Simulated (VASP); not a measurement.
# YS (Fm-3m) in VASP: notebook

The runs below take YS through single point, with r2SCAN.

Everything below comes from runs of VASP 6.6.1. Logs are shortened: lines on timing, memory, paths and dates and some standing lists are left out, and cuts for length are marked.

### Step 1. The cell of the first run

The structure is cubic, space group Fm-3m (No. 225). Conventional cell: a = 5.323 Å, b = 5.323 Å, c = 5.323 Å, α = 90.00°, β = 90.00°, γ = 90.00°. Within 3.5 Å of Y (site symmetry m-3m) lie 6 S at 2.66 Å. Within 3.5 Å of S (site symmetry m-3m) lie 6 Y at 2.66 Å.

### Step 2. Single point, r2SCAN (strain -0.030 along x and y, -0.030 along z)

Contents of POSCAR:

```
YS
1.0
    0.0000000000      2.6613405000      2.6613405000
    2.6613405000      0.0000000000      2.6613405000
    2.6613405000      2.6613405000      0.0000000000
Y S
1 1
Direct
    0.5000000000      0.5000000000      0.5000000000
    0.0000000000      0.0000000000      0.0000000000
```

Contents of INCAR.step1:

```
SYSTEM = YS
PREC     = Accurate       ! precision mode
ENCUT    = 520            ! plane-wave cutoff, eV
ISMEAR   = 0              ! smearing method
SIGMA    = 0.15           ! smearing width, eV
LREAL    = .FALSE.        ! projectors in reciprocal space
LASPH    = .TRUE.         ! aspherical terms in the spheres
NELM     = 60             ! most SCF steps
NBANDS   = 16             ! bands
GGA      = PE             ! functional
ALGO     = Normal         ! electronic algorithm
EDIFF    = 1E-4           ! SCF threshold, eV
LWAVE    = .TRUE.         ! write WAVECAR
LCHARG   = .FALSE.        ! write CHGCAR
```

Contents of INCAR.step2:

```
SYSTEM = YS
PREC     = Accurate       ! precision mode
ENCUT    = 520            ! plane-wave cutoff, eV
EDIFF    = 1E-7           ! SCF threshold, eV
ISMEAR   = 0              ! smearing method
SIGMA    = 0.15           ! smearing width, eV
LREAL    = .FALSE.        ! projectors in reciprocal space
LASPH    = .TRUE.         ! aspherical terms in the spheres
NELM     = 60             ! most SCF steps
ALGO     = Normal         ! electronic algorithm
ISIF     = 2              ! what is computed and relaxed
LWAVE    = .FALSE.        ! write WAVECAR
LCHARG   = .FALSE.        ! write CHGCAR
METAGGA  = R2SCAN         ! meta-GGA
LMIXTAU  = .TRUE.       
NBANDS   = 16             ! bands
ISTART   = 1
```

Contents of KPOINTS:

```
regular mesh
0
G
  16 16 16
  0 0 0
```

Potentials or basis: VASP PAW PBE potentials, release 64 (Y_sv, S).

Command:

```console
cat potpaw_PBE.64/Y_sv/POTCAR potpaw_PBE.64/S/POTCAR > POTCAR
cp INCAR.step1 INCAR
mpirun -np 1 vasp_std > vasp.out
cp INCAR.step2 INCAR
mpirun -np 1 vasp_std > vasp.out
```

OUTCAR:

```text
SYSTEM = YS
   PREC = Accurate
   ENCUT = 520
   EDIFF = 1E-7
   ISMEAR = 0
   LREAL = .FALSE.
   LASPH = .TRUE.
   NELM = 60
   ISIF = 2
   METAGGA = R2SCAN
   ISTART = 1

 ion  position               nearest neighbor table
   1  0.500  0.500  0.500-   2 2.66   2 2.66   2 2.66   2 2.66   2 2.66   2 2.66
   2  0.000  0.000  0.000-   1 2.66   1 2.66   1 2.66   1 2.66   1 2.66   1 2.66

  LATTYP: Found a face centered cubic cell.
 ALAT       =     5.3226810000

  Lattice vectors:

 A1 = (   0.0000000000,   2.6613405000,   2.6613405000)
 A2 = (   2.6613405000,   0.0000000000,   2.6613405000)
 A3 = (   2.6613405000,   2.6613405000,   0.0000000000)

Analysis of symmetry for initial positions (statically):
=====================================================================
 Subroutine PRICEL returns:
 Original cell was already a primitive cell.

 Routine SETGRP: Setting up the symmetry group for a
 face centered cubic supercell.

 Subroutine GETGRP returns: Found 48 space group operations
 (whereof 48 operations were pure point group operations)
 out of a pool of 48 trial point group operations.

The static configuration has the point symmetry O_h .

Analysis of symmetry for dynamics (positions and initial velocities):
=====================================================================
 Subroutine PRICEL returns:
 Original cell was already a primitive cell.

 Routine SETGRP: Setting up the symmetry group for a
 face centered cubic supercell.

 Subroutine GETGRP returns: Found 48 space group operations
 (whereof 48 operations were pure point group operations)
 out of a pool of 48 trial point group operations.

The dynamic configuration has the point symmetry O_h .

 Subroutine INISYM returns: Found 48 space group operations
 (whereof 48 operations are pure point group operations),
 and found     1 'primitive' translations

----------------------------------------------------------------------------------------

                                     Primitive cell

  volume of cell :      37.6991

  direct lattice vectors                    reciprocal lattice vectors
     0.000000000  2.661340500  2.661340500    -0.187875246  0.187875246  0.187875246
     2.661340500  0.000000000  2.661340500     0.187875246 -0.187875246  0.187875246
     2.661340500  2.661340500  0.000000000     0.187875246  0.187875246 -0.187875246

  length of vectors
     3.763703829  3.763703829  3.763703829     0.325409471  0.325409471  0.325409471

  position of ions in fractional coordinates (direct lattice)
     0.500000000  0.500000000  0.500000000
     0.000000000  0.000000000  0.000000000

  ion indices of the primitive-cell ions
   primitive index   ion index
                 1           1
                 2           2

----------------------------------------------------------------------------------------

 KPOINTS: regular mesh

Automatic generation of k-mesh.
 Grid dimensions read from file:
 generate k-points for:   16   16   16

 Generating k-lattice:

  Cartesian coordinates                     Fractional coordinates (reciprocal lattice)
    -0.011742203  0.011742203  0.011742203     0.062500000  0.000000000  0.000000000
     0.011742203 -0.011742203  0.011742203     0.000000000  0.062500000  0.000000000
     0.011742203  0.011742203 -0.011742203     0.000000000  0.000000000  0.062500000

  Length of vectors
     0.020338092  0.020338092  0.020338092

  Shift w.r.t. Gamma in fractional coordinates (k-lattice)
     0.000000000  0.000000000  0.000000000

 Subroutine IBZKPT returns following result:
 ===========================================

 Found    145 irreducible k-points:

 Following reciprocal coordinates:
            Coordinates               Weight
  0.000000  0.000000  0.000000      1.000000
  0.062500  0.000000  0.000000      8.000000
  0.125000  0.000000  0.000000      8.000000
  0.187500  0.000000  0.000000      8.000000
  0.250000  0.000000  0.000000      8.000000
  0.312500  0.000000  0.000000      8.000000
[... 16 lines left out ...]
 -0.125000  0.062500  0.000000     24.000000
 -0.062500  0.062500  0.000000     12.000000
 [... further k-points ...]
   k-points           NKPTS =    145   k-points in BZ     NKDIM =    145   number of bands    NBANDS=     16
   number of dos      NEDOS =    301   number of ions     NIONS =      2
   total plane-waves  NPLWV =  21952
   dimension x,y,z NGX =    28 NGY =   28 NGZ =   28
   dimension x,y,z NGXF=    56 NGYF=   56 NGZF=   56
   ions per type =               1   1
   NGX,Y,Z   is equivalent  to a cutoff of  12.37, 12.37, 12.37 a.u.
   NGXF,Y,Z  is equivalent  to a cutoff of  24.74, 24.74, 24.74 a.u.
 SYSTEM =  YS
   PREC   = accura    normal or accurate (medium, high low for compatibility)
   ISTART =      1    job   : 0-new  1-cont  2-samecut
   ICHARG =      0    charge: 1-file 2-atom 10-const
   ISPIN  =      1    spin polarized calculation?
   LNONCOLLINEAR =      F non collinear calculations
   LSORBIT =      F    spin-orbit coupling
   LASPH  =      T    aspherical Exc in radial PAW
   ENCUT  =  520.0 eV  38.22 Ry    6.18 a.u.   7.00  7.00  7.00*2*pi/ulx,y,z
   NELM   =     60;   NELMIN=  2; NELMDL=  0     # of ELM steps
   EDIFF  = 0.1E-06   stopping-criterion for ELM
   LREAL  =      F    real-space projection
   EDIFFG = 0.1E-05   stopping-criterion for IOM
   NSW    =      0    number of steps for IOM
   IBRION =     -1    ionic relax: 0-MD 1-quasi-New 2-CG
   NFREE  =      0    steps in history (QN), initial steepest desc. (CG)
   ISIF   =      2    stress and relaxation
   ISYM   =      2    0-nonsym 1-usesym 2-fastsym
   POTIM  = 0.5000    time-step for ionic-motion
   TEBEG  =    0.0;   TEEND  =   0.0 temperature during run
   PSTRESS=    0.0 pullay stress
   NELECT =      17.0000    total number of electrons
   NUPDOWN=      -1.0000    fix difference up-down
   EMIN   =  10.00;   EMAX   =-10.00  energy-range for DOS
   EFERMI =   0.00;   METHOD = LEGACY
   ISMEAR =     0;   SIGMA  =   0.15  broadening in eV -4-tet -1-fermi 0-gaus
   EFERMI_NEDOS =   21; number of points for ismear=-14 and -15
   IALGO  =     38    algorithm
   IMIX   =      4    mixing-type and parameters
     AMIX     =   0.40;   BMIX     =  1.00
     AMIX_MAG =   1.60;   BMIX_MAG =  1.00
  volume/ion in A,a.u.               =      18.85       127.20
  Fermi-wavevector in a.u.,A,eV,Ry     =   1.255396  2.372354 21.443038  1.576019
  Thomas-Fermi vector in A             =   2.389155
   LORBIT       =      0    0 simple, 1 ext, 2 COOP (PROOUT), +10 PAW based schemes
   METAGGA = R2SCAN    functional components
   LHFCALC =     F    Hartree Fock is set to
   AEXX    =    0.0000 exact exchange contribution
   IVDW    =     0    specifies the selected vdW correction
   LEPSILON=     F    determine dielectric tensor
   LRPA    =     F    only Hartree local field effects (RPA)
 non-spin polarized calculation
 Gauss-broadening in eV      SIGMA  =   0.15
  energy-cutoff  :      520.00
  volume of cell :       37.70
 maximum number of plane-waves:      1036
   NGX = 13   NGY = 13   NGZ = 13

 number of electron      17.0000002 magnetization

 Free energy of the ion-electron system (eV)
  ---------------------------------------------------
  ext. energy  EPLUGINS =         0.00000000
  ---------------------------------------------------
  free energy    TOTEN  =       -32.66186316 eV

  energy without entropy =      -32.65381764  energy(sigma->0) =      -32.65784040

 E-fermi :   7.8255     XC(G=0): -11.5343

 val. band max:        7.8164869964   @ k =   0.0625   0.0625   0.0000
 cond. band min:       7.8312710312   @ k =   0.3750   0.1250   0.0000
 fundamental gap:      0.0147840349
 Fermi energy:         7.8255254400

 k-point     1 :       0.0000    0.0000    0.0000
  band No.  band energies     occupation
      1     -36.9302      2.00000
      2     -16.2148      2.00000
      3     -16.2148      2.00000
      4     -16.2148      2.00000
      5      -8.5481      2.00000
      6       3.9595      2.00000
[... 8 lines left out ...]
     15      15.1776      0.00000
     16      21.5393      0.00000

 k-point     2 :       0.0625    0.0000    0.0000
  band No.  band energies     occupation
      1     -36.9284      2.00000
      2     -16.2434      2.00000
      3     -16.2164      2.00000
      4     -16.2164      2.00000
      5      -8.4886      2.00000
      6       3.7164      2.00000
[... 8 lines left out ...]
     15      15.3912      0.00000
     16      21.1371      0.00000

 k-point     3 :       0.1250    0.0000    0.0000
  band No.  band energies     occupation
      1     -36.9230      2.00000
      2     -16.3233      2.00000
      3     -16.2210      2.00000
      4     -16.2210      2.00000
      5      -8.3182      2.00000
      6       3.1162      2.00000
[... 8 lines left out ...]
     15      15.9817      0.00000
     16      20.2263      0.00000

 k-point     4 :       0.1875    0.0000    0.0000
  band No.  band energies     occupation
      1     -36.9151      2.00000
      2     -16.4386      2.00000
      3     -16.2279      2.00000
      4     -16.2279      2.00000
      5      -8.0599      2.00000
      6       2.3679      2.00000
[... 8 lines left out ...]
     15      16.7300      0.00000
     16      19.3842      0.00000
[... 324 lines left out ...]
 k-point    22 :      -0.1875    0.0625    0.0000
  band No.  band energies     occupation
      1     -36.9107      2.00000
      2     -16.4861      2.00000
      3     -16.2533      2.00000
      4     -16.2222      2.00000
      5      -7.9302      2.00000
      6       1.9881      2.00000
[... 8 lines left out ...]
     15      17.0151      0.00000
     16      18.3637      0.00000

 k-point    23 :      -0.1250    0.0625    0.0000
  band No.  band energies     occupation
      1     -36.9191      2.00000
      2     -16.3699      2.00000
      3     -16.2417      2.00000
      4     -16.2167      2.00000
      5      -8.1988      2.00000
      6       2.6805      2.00000
[... 8 lines left out ...]
     15      16.3873      0.00000
     16      19.3521      0.00000

 k-point    24 :      -0.0625    0.0625    0.0000
  band No.  band energies     occupation
      1     -36.9253      2.00000
      2     -16.2834      2.00000
      3     -16.2287      2.00000
      4     -16.2146      2.00000
      5      -8.3937      2.00000
      6       3.3043      2.00000
[... 8 lines left out ...]
     15      15.7297      0.00000
     16      20.4348      0.00000

 [... further k-points ...]

------------------------ aborting loop because EDIFF is reached ----------------------------------------

  FORCE on cell =-STRESS in cart. coord.  units (eV):
  Direction    XX          YY          ZZ          XY          YZ          ZX
  --------------------------------------------------------------------------------------
  -------------------------------------------------------------------------------------
  Total        3.3272925      3.3272925      3.3272925      0.0000000     -0.0000000      0.0000000
  in kB      141.4067813    141.4067813    141.4067813      0.0000000     -0.0000000      0.0000000
  external PRESSURE =     141.4067813 kB  Pullay stress =       0.0000000 kB

 VOLUME and BASIS-vectors are now :
 -----------------------------------------------------------------------------
  energy-cutoff  :      520.00
  volume of cell :       37.70
      direct lattice vectors                 reciprocal lattice vectors
     0.000000000  2.661340500  2.661340500    -0.187875246  0.187875246  0.187875246
     2.661340500  0.000000000  2.661340500     0.187875246 -0.187875246  0.187875246
     2.661340500  2.661340500  0.000000000     0.187875246  0.187875246 -0.187875246

 POSITION                                       TOTAL-FORCE (eV/Angst)
 -----------------------------------------------------------------------------------
      2.66134      2.66134      2.66134         0.000000      0.000000      0.000000
      0.00000      0.00000      0.00000        -0.000000     -0.000000      0.000000
 -----------------------------------------------------------------------------------
    total drift:                                0.000000      0.000000      0.000000

  FREE ENERGIE OF THE ION-ELECTRON SYSTEM (eV)
  ---------------------------------------------------
  free  energy   TOTEN  =       -32.6618631554 eV

  energy  without entropy=      -32.6538176360  energy(sigma->0) =      -32.65784040
```

It took 9.9 min on 1 thread of Intel Xeon 8259CL, shared host; peak memory 0.25 GiB.

What came out:

| Quantity | Value |
| --- | --- |
| Free energy | -32.6619 eV |
| Pressure | 14.1 GPa |
| Band gap on the k mesh | zero (an odd number of electrons rules out a gap without spin polarisation) |

Caveat: the cell differs from its parent crystal (strain -0.030 along x and y, -0.030 along z); the cell stands under pressure; the PAW data sets were made with another functional, which shifts forces and pressure a little.

(Part 1 of 3 ends here.)
